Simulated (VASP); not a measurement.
# Ge: molecular dynamics of the melt

Ge, P6_3/mmc (no. 194), 32 atoms in the cell. PBE, molecular dynamics; PAW potentials Ge (PBE set).

Ensemble: NVT; Target temperature (K): 1450; Tags of the pair correlation: defaults; Volume scaled by: 1.1.

## Input

INCAR.step1:
```
  GGA = PE
  PREC = Normal
  ENCUT = 260
  EDIFF = 1E-5
  NELMIN = 4
  NELM = 60
  ALGO = Fast
  LREAL = Auto
  LASPH = T
  ISMEAR = -1
  SIGMA = 0.125
  ISYM = 0
  LWAVE = F
  LCHARG = F
  IBRION = 0
  POTIM = 3.0
  ISIF = 2
  RANDOM_SEED = 216607 0 0
  NSW = 150
  TEBEG = 2660
  TEEND = 2660
  MDALGO = 0
  SMASS = -1
  NBLOCK = 5
  KPAR = 2
  NCORE = 4
```

INCAR.step2, as INCAR.step1 but for:
```
- NSW = 150
- TEEND = 2660
+ NSW = 100
+ TEEND = 1450
```

INCAR.step3, as INCAR.step2 but for:
```
- NSW = 100
- TEBEG = 2660
- MDALGO = 0
- SMASS = -1
- NBLOCK = 5
+ NSW = 400
+ TEBEG = 1450
+ MDALGO = 2
+ SMASS = 0
```

KPOINTS:
```
k-points
0
Monkhorst-Pack
  2 2 1
```

POSCAR.step1:
```
Ge
1.0
    8.2532567513      0.0000000000      0.0000000000
    0.0000000000      7.1475300107      0.0000000000
    0.0000000000      0.0000000000     13.6248132643
Ge
32
Direct
    0.0000000000      0.3333333334      0.4685493750
    0.0000000000      0.3333333334      0.9685493750
    0.5000000000      0.3333333334      0.4685493750
    0.5000000000      0.3333333334      0.9685493750
    0.2499999999      0.8333333333      0.4685493750
    0.2499999999      0.8333333333      0.9685493750
    0.7500000000      0.8333333333      0.4685493750
    0.7500000000      0.8333333333      0.9685493750
    0.2500000000      0.1666666666      0.2185493750
    0.2500000000      0.1666666666      0.7185493750
    0.7500000000      0.1666666666      0.2185493750
    0.7500000000      0.1666666666      0.7185493750
    0.0000000001      0.6666666666      0.2185493750
    0.0000000001      0.6666666666      0.7185493750
    0.5000000000      0.6666666666      0.2185493750
    0.5000000000      0.6666666666      0.7185493750
    0.0000000000      0.3333333334      0.2814506250
    0.0000000000      0.3333333334      0.7814506250
    0.5000000000      0.3333333334      0.2814506250
    0.5000000000      0.3333333334      0.7814506250
    0.2499999999      0.8333333333      0.2814506250
    0.2499999999      0.8333333333      0.7814506250
    0.7500000000      0.8333333333      0.2814506250
    0.7500000000      0.8333333333      0.7814506250
    0.2500000000      0.1666666666      0.0314506250
    0.2500000000      0.1666666666      0.5314506250
    0.7500000000      0.1666666666      0.0314506250
    0.7500000000      0.1666666666      0.5314506250
    0.0000000001      0.6666666666      0.0314506250
    0.0000000001      0.6666666666      0.5314506250
    0.5000000000      0.6666666666      0.0314506250
    0.5000000000      0.6666666666      0.5314506250
```

Commands (each step's output is kept before the next begins):
```
cat potpaw_PBE.64/Ge/POTCAR > POTCAR
cp INCAR.step1 INCAR
cp POSCAR.step1 POSCAR
mpirun -np 8 vasp_std > vasp.out
cp CONTCAR POSCAR
cp INCAR.step2 INCAR
mpirun -np 8 vasp_std > vasp.out
cp CONTCAR POSCAR
cp INCAR.step3 INCAR
mpirun -np 8 vasp_std > vasp.out
```

## Result

- Diffusion coefficients (cm²/s): Ge 0.0001441
- First-shell coordination: Ge-Ge 9.5
- Mean pressure (GPa): -0.81
- Mean temperature (K): 1444
- Rise of the mean potential energy above the start (meV/atom): -29.4
- Electronic steps per ionic step after the first: 4.8

Course of the run:

| Time (fs) | Temperature (K) | Potential energy less the first (meV/atom) |
|---|---|---|
| 3 | 1552 | 0.0 |
| 93 | 1302 | -49.4 |
| 183 | 1625 | -18.7 |
| 276 | 1704 | -20.6 |
| 375 | 1382 | -42.5 |
| 465 | 1357 | -43.4 |
| 555 | 1404 | -23.4 |
| 648 | 1582 | -55.0 |
| 738 | 2040 | -28.7 |
| 828 | 1064 | -58.6 |
| 927 | 1203 | -10.3 |
| 1020 | 1536 | -29.4 |
| 1110 | 1452 | -16.2 |
| 1200 | 1452 | -20.4 |

First peak of the pair correlation:

| Pair | Distance (Å) | Height | First minimum (Å) | Coordination |
|---|---|---|---|---|
| Ge-Ge | 2.64 | 1.98 | 3.91 | 9.5 |

Mean square displacement (Å²):

| Time (fs) | Ge |
|---|---|
| 3 | 0.00 |
| 54 | 0.13 |
| 108 | 0.42 |
| 159 | 0.75 |
| 210 | 1.11 |
| 264 | 1.53 |
| 315 | 1.96 |
| 366 | 2.41 |
| 420 | 2.90 |
| 471 | 3.37 |

REPORT:
```
MDALGO =   2
               SCALING =       0
                 CNEXP =     9.000   14.000
           RANDOM_SEED =            216607                0                0

   original number of atomic DOF:         93
   number of independent constraints:      0
   number of active DOF:                  93

========================================
         MD step No.       1
========================================

  >Energies
                    E_tot             E_pot             E_kin               EPS                ES
   e_b>   -0.10916084E+03   -0.12700029E+03    0.62188995E+01    0.00000000E+00    0.11620545E+02

  >Temperature
               T_sim     T_inst
   tmprt>   1450.000   1551.976

  >Thermostat:
           s(n+1) sdot(n+1)      s(n)   sdot(n)        Qs
   s_b>   1.00048   0.00097   1.00000   0.00000   1.20080

           RANDOM_SEED =            216607                0                0

[... steps left out ...]

========================================
         MD step No.     400
========================================

  >Energies
                    E_tot             E_pot             E_kin               EPS                ES
   e_b>   -0.10915844E+03   -0.12765427E+03    0.58168394E+01    0.12904009E-01    0.12666084E+02

  >Temperature
               T_sim     T_inst
   tmprt>   1450.000   1451.639

  >Thermostat:
           s(n+1) sdot(n+1)      s(n)   sdot(n)        Qs
   s_b>   1.08489  -0.00494   1.08997  -0.00523   1.20080

           RANDOM_SEED =            216607                0                0
```

REPORT.step1:
```
RANDOM_SEED =            216607                0                0

           RANDOM_SEED =            216607                0                0

           RANDOM_SEED =            216607                0                0

           RANDOM_SEED =            216607                0                0

           RANDOM_SEED =            216607                0                0

           RANDOM_SEED =            216607                0                0

           RANDOM_SEED =            216607                0                0

           RANDOM_SEED =            216607                0                0

           RANDOM_SEED =            216607                0                0

           RANDOM_SEED =            216607                0                0

           RANDOM_SEED =            216607                0                0

           RANDOM_SEED =            216607                0                0

           RANDOM_SEED =            216607                0                0

           RANDOM_SEED =            216607                0                0

           RANDOM_SEED =            216607                0                0

[... 9 lines left out ...]

           RANDOM_SEED =            216607                0                0

           RANDOM_SEED =            216607                0                0

           RANDOM_SEED =            216607                0                0

           RANDOM_SEED =            216607                0                0

           RANDOM_SEED =            216607                0                0

           RANDOM_SEED =            216607                0                0

           RANDOM_SEED =            216607                0                0

           RANDOM_SEED =            216607                0                0

           RANDOM_SEED =            216607                0                0

           RANDOM_SEED =            216607                0                0

           RANDOM_SEED =            216607                0                0
```

REPORT.step2:
```
RANDOM_SEED =            216607                0                0

           RANDOM_SEED =            216607                0                0

           RANDOM_SEED =            216607                0                0

           RANDOM_SEED =            216607                0                0

           RANDOM_SEED =            216607                0                0

           RANDOM_SEED =            216607                0                0

           RANDOM_SEED =            216607                0                0

           RANDOM_SEED =            216607                0                0

           RANDOM_SEED =            216607                0                0

           RANDOM_SEED =            216607                0                0

           RANDOM_SEED =            216607                0                0

           RANDOM_SEED =            216607                0                0

           RANDOM_SEED =            216607                0                0

           RANDOM_SEED =            216607                0                0

           RANDOM_SEED =            216607                0                0

           RANDOM_SEED =            216607                0                0

           RANDOM_SEED =            216607                0                0

           RANDOM_SEED =            216607                0                0

           RANDOM_SEED =            216607                0                0

           RANDOM_SEED =            216607                0                0

           RANDOM_SEED =            216607                0                0
```

OSZICAR:
```
N       E                     dE             d eps       ncg     rms          rms(c)
DAV:   1     0.319946442594E+03    0.31995E+03   -0.30541E+04   324   0.729E+02
DAV:   2    -0.895162394002E+02   -0.40946E+03   -0.39411E+03   382   0.144E+02
DAV:   3    -0.126708852613E+03   -0.37193E+02   -0.35608E+02   416   0.416E+01
DAV:   4    -0.127983577284E+03   -0.12747E+01   -0.12547E+01   416   0.745E+00
DAV:   5    -0.128020362513E+03   -0.36785E-01   -0.36587E-01   416   0.116E+00    0.793E+00
RMM:   6    -0.127229320096E+03    0.79104E+00   -0.20583E+00   341   0.201E+00    0.465E+00
RMM:   7    -0.127059981300E+03    0.16934E+00   -0.54743E-01   325   0.140E+00    0.254E+00
RMM:   8    -0.126998871311E+03    0.61110E-01   -0.31133E-01   354   0.103E+00    0.479E-01
RMM:   9    -0.126998843582E+03    0.27729E-04   -0.58419E-02   361   0.476E-01    0.182E-01
RMM:  10    -0.126999803537E+03   -0.95995E-03   -0.12399E-02   380   0.213E-01    0.112E-01
RMM:  11    -0.127000045980E+03   -0.24244E-03   -0.18271E-03   370   0.879E-02    0.602E-02
RMM:  12    -0.127000224821E+03   -0.17884E-03   -0.64661E-04   369   0.526E-02    0.171E-02
[... left out ...]
    399 T=  1393. E= -.10915770E+03 F= -.12747655E+03 E0= -.12703032E+03  EK= 0.55815E+01 SP= 0.13E+02 SK= 0.12E-01
[... last step whole ...]
       N       E                     dE             d eps       ncg     rms          rms(c)
DAV:   1    -0.127653412142E+03   -0.17687E+00   -0.31257E-02   552   0.182E+00    0.191E-02
RMM:   2    -0.127654098061E+03   -0.68592E-03   -0.68201E-03   324   0.160E-01    0.598E-03
RMM:   3    -0.127654237438E+03   -0.13938E-03   -0.12930E-03   393   0.653E-02    0.474E-03
RMM:   4    -0.127654263323E+03   -0.25885E-04   -0.25921E-04   337   0.293E-02    0.381E-03
RMM:   5    -0.127654267528E+03   -0.42043E-05   -0.40854E-05   242   0.115E-02
    400 T=  1452. E= -.10915844E+03 F= -.12765427E+03 E0= -.12720564E+03  EK= 0.58168E+01 SP= 0.13E+02 SK= 0.13E-01
```

OSZICAR.step1:
```
N       E                     dE             d eps       ncg     rms          rms(c)
DAV:   1     0.323647112551E+03    0.32365E+03   -0.30831E+04   324   0.731E+02
DAV:   2    -0.109238170215E+03   -0.43289E+03   -0.41652E+03   383   0.147E+02
DAV:   3    -0.143895826513E+03   -0.34658E+02   -0.34053E+02   400   0.420E+01
DAV:   4    -0.144827152335E+03   -0.93133E+00   -0.91901E+00   384   0.666E+00
DAV:   5    -0.144853944423E+03   -0.26792E-01   -0.26655E-01   384   0.101E+00    0.107E+01
RMM:   6    -0.144260062150E+03    0.59388E+00   -0.26143E-01   324   0.132E+00    0.655E+00
RMM:   7    -0.143913808202E+03    0.34625E+00   -0.80037E-01   324   0.244E+00    0.413E-01
RMM:   8    -0.143938633136E+03   -0.24825E-01   -0.72408E-02   331   0.796E-01    0.151E-01
RMM:   9    -0.143941481308E+03   -0.28482E-02   -0.14371E-02   329   0.336E-01    0.763E-02
RMM:  10    -0.143941973360E+03   -0.49205E-03   -0.24952E-03   367   0.123E-01    0.179E-02
RMM:  11    -0.143942034073E+03   -0.60713E-04   -0.41822E-04   337   0.552E-02    0.728E-03
RMM:  12    -0.143942041614E+03   -0.75408E-05   -0.50876E-05   256   0.201E-02
[... left out ...]
    149 T=  2623. E= -.11522886E+03 F= -.12573901E+03 E0= -.12529671E+03  EK= 0.10510E+02 SP= 0.00E+00 SK= 0.00E+00
[... last step whole ...]
       N       E                     dE             d eps       ncg     rms          rms(c)
DAV:   1    -0.125785346078E+03   -0.46335E-01   -0.46527E-02   600   0.226E+00    0.444E-02
RMM:   2    -0.125786275888E+03   -0.92981E-03   -0.93742E-03   324   0.251E-01    0.165E-02
RMM:   3    -0.125786418903E+03   -0.14302E-03   -0.14487E-03   378   0.804E-02    0.154E-02
RMM:   4    -0.125786443649E+03   -0.24746E-04   -0.29561E-04   403   0.342E-02    0.126E-02
RMM:   5    -0.125786445590E+03   -0.19416E-05   -0.44095E-05   261   0.125E-02
    150 T=  2635. E= -.11522969E+03 F= -.12578645E+03 E0= -.12534126E+03  EK= 0.10557E+02 SP= 0.00E+00 SK= 0.00E+00
```

OSZICAR.step2:
```
N       E                     dE             d eps       ncg     rms          rms(c)
DAV:   1     0.322566039211E+03    0.32257E+03   -0.30618E+04   324   0.730E+02
DAV:   2    -0.888414579396E+02   -0.41141E+03   -0.39403E+03   382   0.144E+02
DAV:   3    -0.125616929241E+03   -0.36775E+02   -0.35461E+02   408   0.422E+01
DAV:   4    -0.126897813996E+03   -0.12809E+01   -0.12583E+01   408   0.758E+00
DAV:   5    -0.126946804052E+03   -0.48990E-01   -0.48806E-01   432   0.126E+00    0.801E+00
RMM:   6    -0.126065062327E+03    0.88174E+00   -0.18482E+00   338   0.207E+00    0.464E+00
RMM:   7    -0.125931304328E+03    0.13376E+00   -0.76514E-01   342   0.156E+00    0.223E+00
RMM:   8    -0.125874850483E+03    0.56454E-01   -0.32966E-01   357   0.972E-01    0.596E-01
RMM:   9    -0.125868383900E+03    0.64666E-02   -0.47394E-02   339   0.482E-01    0.173E-01
RMM:  10    -0.125870498166E+03   -0.21143E-02   -0.19256E-02   391   0.236E-01    0.972E-02
RMM:  11    -0.125870795827E+03   -0.29766E-03   -0.25503E-03   402   0.896E-02    0.663E-02
RMM:  12    -0.125871032856E+03   -0.23703E-03   -0.76667E-04   345   0.602E-02    0.213E-02
[... left out ...]
     99 T=  1520. E= -.12078107E+03 F= -.12687083E+03 E0= -.12645560E+03  EK= 0.60898E+01 SP= 0.00E+00 SK= 0.00E+00
[... last step whole ...]
       N       E                     dE             d eps       ncg     rms          rms(c)
DAV:   1    -0.126928951302E+03   -0.58128E-01   -0.38390E-02   551   0.187E+00    0.200E-02
RMM:   2    -0.126929733262E+03   -0.78196E-03   -0.77737E-03   324   0.180E-01    0.946E-03
RMM:   3    -0.126929886281E+03   -0.15302E-03   -0.14528E-03   386   0.710E-02    0.805E-03
RMM:   4    -0.126929913336E+03   -0.27055E-04   -0.28108E-04   353   0.314E-02    0.612E-03
RMM:   5    -0.126929917052E+03   -0.37155E-05   -0.41664E-05   232   0.119E-02
    100 T=  1534. E= -.12078125E+03 F= -.12692992E+03 E0= -.12651665E+03  EK= 0.61487E+01 SP= 0.00E+00 SK= 0.00E+00
```

Limits: 1200 fs of 32 atoms are too short for converged averages; a diffusion coefficient from one run scatters by 10 % or more, so smaller differences tell nothing.

VASP 6.6.1 took 1665 s on 8 cores (Intel Xeon 6975P-C (Granite Rapids)), a shared host.
